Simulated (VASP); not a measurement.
# A VASP study of TlIr (MS2): structure first, properties next, part 3 of 5

Wanted: the relaxed cell of TlIr and its properties. The cell is invented: it takes the structure of a Materials Project entry for LiTlPd2 (space group 139 there), with some of its atoms replaced by other elements, volume scaled by an estimate. It may not be a known or stable phase. The atoms of the start are displaced at random from the sites of a P4/mmm cell.

VASP 6.6.1, plane waves and PAW; the level of theory is named at each step.

Still holding for the runs below: The k-mesh is coarse for a metal.

So far. Step 3 (Full relaxation (MS2)): It ends with forces that vanish by symmetry and a pressure of -0.05 GPa. Step 4 (Single point with fields (MS2)): In this run the pressure is -0.05 GPa, small enough to go on. The relaxed cell has a = 3.075, c = 3.706 Å (conventional setting).

### Step 5. Bands along the symmetry lines (MS2)

Level of this step: MS2; plane waves and PAW (Tl_d, Ir); invented cell (VASP).

Levels along the symmetry lines show where the bands peak and cross; KPOINTS_OPT computes them in the converged potential.

Input file INCAR:

```
SYSTEM = TlIr
PREC = Accurate
ENCUT = 400
EDIFF = 1E-06
NELM = 100
ISMEAR = 1
SIGMA = 0.2
LREAL = .FALSE.
ALGO = Normal
METAGGA = MS2
LASPH = .TRUE.
NBANDS = 23
LORBIT = 11
LWAVE = .FALSE.
LCHARG = .FALSE.
```

Input file POSCAR:

```
TlIr
1.0
    3.0753958318      0.0000000000      0.0000000000
    0.0000000000      3.0753958318      0.0000000000
    0.0000000000      0.0000000000      3.7055933094
Tl Ir
1 1
Direct
    0.0000000000      0.0000000000      0.0000000000
    0.5000000000      0.5000000000      0.5000000000
```

Input file KPOINTS:

```
Automatic mesh
0
Gamma
6 6 5
0 0 0
```

Input file KPOINTS_OPT:

```
Line mode
16
Line-mode
Reciprocal
  0.00000000   0.00000000   0.00000000 GAMMA
  0.00000000   0.50000000   0.00000000 X

  0.00000000   0.50000000   0.00000000 X
  0.50000000   0.50000000   0.00000000 M

  0.50000000   0.50000000   0.00000000 M
  0.00000000   0.00000000   0.00000000 GAMMA

  0.00000000   0.00000000   0.00000000 GAMMA
  0.00000000   0.00000000   0.50000000 Z

  0.00000000   0.00000000   0.50000000 Z
  0.00000000   0.50000000   0.50000000 R

  0.00000000   0.50000000   0.50000000 R
  0.50000000   0.50000000   0.50000000 A

  0.50000000   0.50000000   0.50000000 A
  0.00000000   0.00000000   0.50000000 Z

  0.00000000   0.50000000   0.00000000 X
  0.00000000   0.50000000   0.50000000 R

  0.50000000   0.50000000   0.00000000 M
  0.50000000   0.50000000   0.50000000 A
```

The projector-augmented-wave data sets are Tl_d and Ir (PBE family, release 64).

On the command line:

```sh
mpirun -np 1 vasp_std
```

The log of the run:

```text
[... set-up lines as in an earlier step ...]
 entering main loop
       N       E                     dE             d eps       ncg     rms          rms(c)
DAV:   1     0.137408222516E+03    0.13741E+03   -0.85337E+03  1396   0.722E+02
DAV:   2     0.825135842924E+01   -0.12916E+03   -0.11992E+03  1513   0.218E+02
DAV:   3     0.470758905688E+01   -0.35438E+01   -0.35263E+01  1744   0.390E+01
DAV:   4     0.467647166697E+01   -0.31117E-01   -0.31113E-01  1513   0.345E+00
DAV:   5     0.467579199462E+01   -0.67967E-03   -0.67967E-03  1758   0.538E-01    0.191E+01
DAV:   6     0.270992633637E+02    0.22423E+02   -0.24432E+01  1429   0.432E+01    0.963E+00
DAV:   7     0.272354695346E+02    0.13621E+00   -0.56386E-01  1640   0.660E+00    0.610E+00
DAV:   8     0.272738107302E+02    0.38341E-01   -0.15309E-01  1630   0.336E+00    0.698E-01
DAV:   9     0.272803234620E+02    0.65127E-02   -0.13143E-02  1696   0.110E+00    0.359E-01
DAV:  10     0.272815675193E+02    0.12441E-02   -0.28523E-03  1611   0.488E-01    0.715E-02
DAV:  11     0.272815890249E+02    0.21506E-04   -0.22054E-04  2041   0.123E-01    0.348E-02
DAV:  12     0.272815883313E+02   -0.69355E-06   -0.13636E-05  1714   0.321E-02    0.933E-03
DAV:  13     0.272815881067E+02   -0.22457E-06   -0.81211E-07  1047   0.827E-03
   1 F= 0.27281588E+02 E0= 0.27281075E+02  d E =0.154012E-02
 Start KPOINTS_OPT (optional k-point list driver)
k-point batch [1-30\144]
       N       E                     dE             ncg
DAV:   1     0.589427903065E+04   -0.83070E+04     1404
DAV:   2     0.166164509414E+04   -0.42326E+04     1569
DAV:   3     0.155383147577E+04   -0.10781E+03     1667
DAV:   4     0.155276035491E+04   -0.10711E+01     1611
DAV:   5     0.155273293912E+04   -0.27416E-01     1710
DAV:   6     0.155273201045E+04   -0.92867E-03     1671
DAV:   7     0.155273197810E+04   -0.32352E-04     1685
DAV:   8     0.155273197695E+04   -0.11547E-05     1351
DAV:   9     0.155273197682E+04   -0.12627E-06     1194
[...]
k-point batch [121-144\144]
       N       E                     dE             ncg
DAV:   1     0.814165297662E+04   -0.16250E+05     1136
DAV:   2     0.513793020379E+04   -0.30037E+04     1188
DAV:   3     0.506215756248E+04   -0.75773E+02     1363
DAV:   4     0.506140360071E+04   -0.75396E+00     1272
DAV:   5     0.506138410565E+04   -0.19495E-01     1335
DAV:   6     0.506138344043E+04   -0.66522E-03     1300
DAV:   7     0.506138341523E+04   -0.25195E-04     1349
DAV:   8     0.506138341438E+04   -0.85166E-06      947
```

It took 2.3 min on 1 MPI rank of Intel Xeon Platinum 8488C (Sapphire Rapids), shared host; peak memory 0.15 GiB.

OUTCAR, selected parts (step 5):

```text
   k-points           NKPTS =     30   k-points in BZ     NKDIM =     30   number of bands    NBANDS=     23

   NELECT =      22.0000    total number of electrons

 E-fermi :   9.5856

 k-point     2 :       0.1667    0.0000    0.0000
  band No.  band energies     occupation
    ...
      7       6.2608      2.00000
      8       6.6914      2.00000
      9       7.7039      2.00000
     10       8.8095      2.00000
     11       8.8788      2.00001
     12      12.4768     -0.00000
     13      12.6790     -0.00000
     14      16.9607      0.00000
     15      17.3942      0.00000
     16      23.1662      0.00000
    ...

  Total       -0.0198199     -0.0198199      0.0074036      0.0000000      0.0000000      0.0000000
  in kB       -0.9060496     -0.9060496      0.3384486      0.0000000      0.0000000      0.0000000
  external PRESSURE =      -0.4912169 kB  Pullay stress =       0.0000000 kB

  FREE ENERGIE OF THE ION-ELECTRON SYSTEM (eV)
  ---------------------------------------------------
  free  energy   TOTEN  =        27.2815881067 eV

  energy  without entropy=       27.2800479833  energy(sigma->0) =       27.28107473

[... 12 parts as in an earlier step ...]

[... 5 further parts left out ...]
```

Spin-orbit coupling is off here; with elements this heavy it splits and shifts levels by tenths of an eV or more.

This step gave:

```yaml
bands: 23
pressure: -0.04912 GPa
```

The electronic bands at the labelled points (eV, zero at the Fermi level; # counts the bands kept):

| point | #3 | #4 | #5 | #6 | #7 | #8 | #9 | #10 |
| --- | --- | --- | --- | --- | --- | --- | --- | --- |
| Γ | -3.05 | -0.64 | -0.64 | -0.24 | 1.22 | 6.19 | 6.19 | 6.36 |
| 0.47 of the way | -2.85 | -2.44 | -1.13 | -0.76 | 1.70 | 4.25 | 7.89 | 8.36 |
| X | -3.49 | -3.29 | -1.94 | -0.92 | 1.33 | 8.03 | 9.43 | 9.74 |
| 0.47 of the way | -2.64 | -2.32 | -1.86 | -1.21 | 1.28 | 6.43 | 7.10 | 9.10 |
| M | -1.76 | -1.76 | -1.51 | -1.51 | 0.84 | 2.58 | 4.35 | 7.84 |
| 0.47 of the way | -2.48 | -2.44 | -1.92 | -1.20 | 2.84 | 2.95 | 6.46 | 9.06 |
| Γ | -3.05 | -0.64 | -0.64 | -0.24 | 1.22 | 6.19 | 6.19 | 6.36 |
| 0.47 of the way | -3.54 | -1.24 | -1.24 | -0.77 | -0.30 | 7.89 | 7.89 | 10.39 |
| Z | -3.71 | -1.82 | -1.82 | -1.23 | -0.39 | 11.68 | 11.68 | 11.93 |
| 0.53 of the way | -2.89 | -2.16 | -1.21 | -0.84 | -0.84 | 4.92 | 6.35 | 11.75 |
| R | -3.08 | -2.20 | -1.17 | -0.71 | -0.40 | 2.35 | 2.81 | 11.64 |
| 0.47 of the way | -3.93 | -1.88 | -0.41 | 1.14 | 1.24 | 1.51 | 2.84 | 7.98 |
| A | -4.66 | -1.57 | -0.57 | 0.86 | 4.76 | 4.76 | 4.79 | 5.28 |
| 0.53 of the way | -2.88 | -2.24 | -1.31 | -0.47 | -0.15 | 4.59 | 7.46 | 7.50 |
| Z | -3.71 | -1.82 | -1.82 | -1.23 | -0.39 | 11.68 | 11.68 | 11.93 |
| jump to X | -3.49 | -3.29 | -1.94 | -0.92 | 1.33 | 8.03 | 9.43 | 9.74 |
| 0.47 of the way | -3.04 | -2.93 | -1.60 | -0.83 | 1.10 | 4.58 | 4.83 | 12.54 |
| R | -3.08 | -2.20 | -1.17 | -0.71 | -0.40 | 2.35 | 2.81 | 11.64 |
| jump to M | -1.76 | -1.76 | -1.51 | -1.51 | 0.84 | 2.58 | 4.35 | 7.84 |
| 0.47 of the way | -3.74 | -1.38 | 0.64 | 0.85 | 1.31 | 1.31 | 4.34 | 8.16 |
| A | -4.66 | -1.57 | -0.57 | 0.86 | 4.76 | 4.76 | 4.79 | 5.28 |

Of the projections kept (Tl, Ir), the largest for each band there; the rest of the weight can lie on other orbitals:

| point | #3 | #4 | #5 | #6 | #7 | #8 | #9 | #10 |
| --- | --- | --- | --- | --- | --- | --- | --- | --- |
| Γ | Ir 0.89 | Ir 0.96 | Ir 0.96 | Ir 0.99 | Tl 0.58 | Tl 0.64 | Tl 0.64 | Ir 0.56 |
| X | Ir 0.88 | Ir 0.99 | Ir 0.96 | Ir 1.00 | Ir 0.97 | Tl 0.53 | Ir 0.63 | Ir 0.61 |
| M | Tl 0.62 | Tl 0.62 | Ir 0.89 | Ir 0.89 | Ir 1.00 | Tl 0.50 | Ir 0.88 | Tl 1.00 |
| Γ | Ir 0.89 | Ir 0.96 | Ir 0.96 | Ir 0.99 | Tl 0.58 | Tl 0.64 | Tl 0.64 | Ir 0.56 |
| Z | Ir 1.00 | Ir 0.94 | Ir 0.94 | Ir 0.98 | Ir 1.00 | Tl 0.68 | Tl 0.68 | Tl 0.65 |
| R | Tl 0.66 | Ir 0.53 | Ir 0.95 | Ir 0.95 | Ir 0.96 | Ir 0.67 | Ir 0.91 | Tl 1.00 |

There is no gap at this level.

### Step 6. Total and projected DOS (MS2)

Here the states are counted by energy and projected on the atoms. The mesh is finer than in the run before.

INCAR: that of step 5 with these lines changed.

```diff
@@ -5,3 +5,3 @@
 NELM = 100
-ISMEAR = 1
+ISMEAR = -5
 SIGMA = 0.2
@@ -15 +15,2 @@
 LCHARG = .FALSE.
+NEDOS = 2001
```

POSCAR is that of step 5.

Input file KPOINTS:

```
Automatic mesh
0
Gamma
9 9 8
0 0 0
```

On the command line:

```sh
mpirun -np 1 vasp_std
```

The log of the run:

```text
[... set-up lines as in an earlier step ...]
 entering main loop
       N       E                     dE             d eps       ncg     rms          rms(c)
DAV:   1     0.136667474838E+03    0.13667E+03   -0.86413E+03  3554   0.719E+02
DAV:   2     0.819172981079E+01   -0.12848E+03   -0.11994E+03  3779   0.217E+02
DAV:   3     0.469159358689E+01   -0.35001E+01   -0.34786E+01  4325   0.389E+01
DAV:   4     0.466083490052E+01   -0.30759E-01   -0.30733E-01  3835   0.343E+00
DAV:   5     0.466015765797E+01   -0.67724E-03   -0.67648E-03  4353   0.534E-01    0.191E+01
DAV:   6     0.270961242838E+02    0.22436E+02   -0.24651E+01  3618   0.433E+01    0.953E+00
DAV:   7     0.272355552460E+02    0.13943E+00   -0.58885E-01  4046   0.675E+00    0.609E+00
DAV:   8     0.272734695727E+02    0.37914E-01   -0.15396E-01  4093   0.342E+00    0.679E-01
DAV:   9     0.272800383315E+02    0.65688E-02   -0.13918E-02  4212   0.113E+00    0.362E-01
DAV:  10     0.272813832039E+02    0.13449E-02   -0.29152E-03  4038   0.495E-01    0.720E-02
DAV:  11     0.272814433564E+02    0.60152E-04   -0.23324E-04  4991   0.126E-01    0.340E-02
DAV:  12     0.272814484928E+02    0.51363E-05   -0.13863E-05  4294   0.313E-02    0.814E-03
DAV:  13     0.272814450147E+02   -0.34781E-05   -0.74413E-07  2551   0.790E-03    0.165E-03
DAV:  14     0.272814441220E+02   -0.89265E-06   -0.64494E-08  2187   0.203E-03
   1 F= 0.27281444E+02 E0= 0.27281444E+02  d E =0.000000E+00
 -----------------------------------------------------------------------------
|                                                                             |
|           W    W    AA    RRRRR   N    N  II  N    N   GGGG   !!!           |
|           W    W   A  A   R    R  NN   N  II  NN   N  G    G  !!!           |
|           W    W  A    A  R    R  N N  N  II  N N  N  G       !!!           |
|           W WW W  AAAAAA  RRRRR   N  N N  II  N  N N  G  GGG   !            |
|           WW  WW  A    A  R   R   N   NN  II  N   NN  G    G                |
|           W    W  A    A  R    R  N    N  II  N    N   GGGG   !!!           |
|                                                                             |
|     Tetrahedron method does not include variations of the Fermi             |
|     occupations, so forces and stress will be inaccurate. We suggest        |
|     using a different smearing scheme ISMEAR = 1 or 2 for metals in         |
|     relaxations.                                                            |
|                                                                             |
 -----------------------------------------------------------------------------
```

The job ended after 94 s (1 MPI rank; peak memory 0.17 GiB).

From OUTCAR (step 6):

```text
   k-points           NKPTS =     75   k-points in BZ     NKDIM =     75   number of bands    NBANDS=     23

   NELECT =      22.0000    total number of electrons

 E-fermi :   9.5634

 k-point     1 :       0.0000    0.0000    0.0000
  band No.  band energies     occupation
    ...
      7       6.1904      2.00000
      8       6.5121      2.00000
      9       8.9260      2.00000
     10       8.9260      2.00000
     11       9.3486      2.00000
     12      10.8127      0.00000
     13      15.7749      0.00000
     14      15.7749      0.00000
     15      15.9337      0.00000
     16      23.3129      0.00000
    ...

  Total        0.1615094      0.1615094     -0.2218514      0.0000000      0.0000000      0.0000000
  in kB        7.3832690      7.3832690    -10.1417522      0.0000000      0.0000000      0.0000000
  external PRESSURE =       1.5415953 kB  Pullay stress =       0.0000000 kB

  FREE ENERGIE OF THE ION-ELECTRON SYSTEM (eV)
  ---------------------------------------------------
  free  energy   TOTEN  =        27.2814441220 eV

  energy  without entropy=       27.2814441220  energy(sigma->0) =       27.28144412

[... 7 parts as in an earlier step ...]

[... 10 further parts left out ...]
```

With tetrahedra the forces and stress of a metal are not exact derivatives of the energy.

This step gave:

* SCF cycles: 14
* irreducible k-points: 75
* Fermi energy: 9.563 eV
* pressure: 0.1542 GPa
* DOS at the Fermi level: 0.6825 states/eV/cell

The density of states has structure finer than the step of the table below, so its rows give means over 0.5 eV, whole bins alone (the curve runs from -12.0 to 7.99 eV). Peaks (eV: height): total -11.67: 14.8, -11.44: 27.9, -0.95: 5.29; Ir d -2.90: 2.71, -2.42: 1.56, -0.95: 4.46, 1.26: 1.73; Tl d -11.67: 13.7, -11.44: 26.6.

States under -12.0 eV and over 8.0 eV are left out. Density of states against energy, zero at the Fermi level; means over each step; values in states/eV/cell:

| energy (eV) | total | Ir d | Tl d |
| --- | --- | --- | --- |
| -11.5 | 10.7 | 0.107 | 10.0 |
| -11.0 | 1.28 | 0.00530 | 1.14 |
| -10.5 | 0.181 | 9.7e-4 | 0.0232 |
| -10.0 | 0.220 | 0.00273 | 0.0172 |
| -9.5 | 0.281 | 0.00614 | 0.0196 |
| -9.0 | 0.364 | 0.0135 | 0.0248 |
| -8.5 | 0.439 | 0.0279 | 0.0277 |
| -8.0 | 0.453 | 0.0450 | 0.0263 |
| -7.5 | 0.580 | 0.0730 | 0.0378 |
| -7.0 | 0.642 | 0.117 | 0.0449 |
| -6.5 | 0.393 | 0.0885 | 0.0195 |
| -6.0 | 0.317 | 0.0869 | 0.0145 |
| -5.5 | 0.314 | 0.0768 | 0.0135 |
| -5.0 | 0.409 | 0.104 | 0.0192 |
| -4.5 | 0.972 | 0.369 | 0.0345 |
| -4.0 | 1.56 | 0.717 | 0.0506 |
| -3.5 | 1.62 | 0.965 | 0.0551 |
| -3.0 | 3.17 | 2.12 | 0.0940 |
| -2.5 | 1.86 | 1.31 | 0.0443 |
| -2.0 | 1.43 | 1.09 | 0.0401 |
| -1.5 | 2.71 | 2.19 | 0.0767 |
| -1.0 | 3.94 | 3.29 | 0.139 |
| -0.5 | 1.62 | 1.24 | 0.0601 |
| 0.0 | 0.699 | 0.447 | 0.0303 |
| 0.5 | 0.667 | 0.400 | 0.0235 |
| 1.0 | 0.709 | 0.431 | 0.0169 |
| 1.5 | 1.47 | 0.805 | 0.0319 |
| 2.0 | 0.726 | 0.278 | 0.0212 |
| 2.5 | 0.698 | 0.241 | 0.0245 |
| 3.0 | 0.810 | 0.248 | 0.0339 |
| 3.5 | 0.732 | 0.196 | 0.0332 |
| 4.0 | 0.747 | 0.167 | 0.0347 |
| 4.5 | 0.643 | 0.125 | 0.0331 |
| 5.0 | 0.683 | 0.122 | 0.0403 |
| 5.5 | 0.650 | 0.113 | 0.0393 |
| 6.0 | 0.734 | 0.122 | 0.0465 |
| 6.5 | 0.747 | 0.121 | 0.0462 |
| 7.0 | 0.785 | 0.124 | 0.0486 |
| 7.5 | 0.866 | 0.133 | 0.0573 |

The finer mesh and the other smearing move the Fermi level by -0.02 eV from the 6×6×5 run, a small shift, which tests the Fermi level alone. Of the states within 0.3 eV of the Fermi level, the largest shares in the PAW spheres are Ir d 64 %. The rest lies in smaller channels or between the spheres.

(Part 3 of 5 ends here.)

[Lines on the potential files, build, host, timing and source positions are cut from VASP's logs without a mark.]

[Logs are printed without paths, hosts, clocks, repeated set-up lines and the standing remarks that a program may print on its own settings, such as how far it seeks lower states.]

[Hosts, paths, dates, database ids (printed as entryN), source tags and the programs' standing remarks are cut or masked in the printed files.]

[A measured line is paired with the nearest computed mode of its activity, which favours agreement.]

[In band tables of VASP the shares of atoms and orbitals are scaled to a sum of 1 inside the atoms' spheres.]
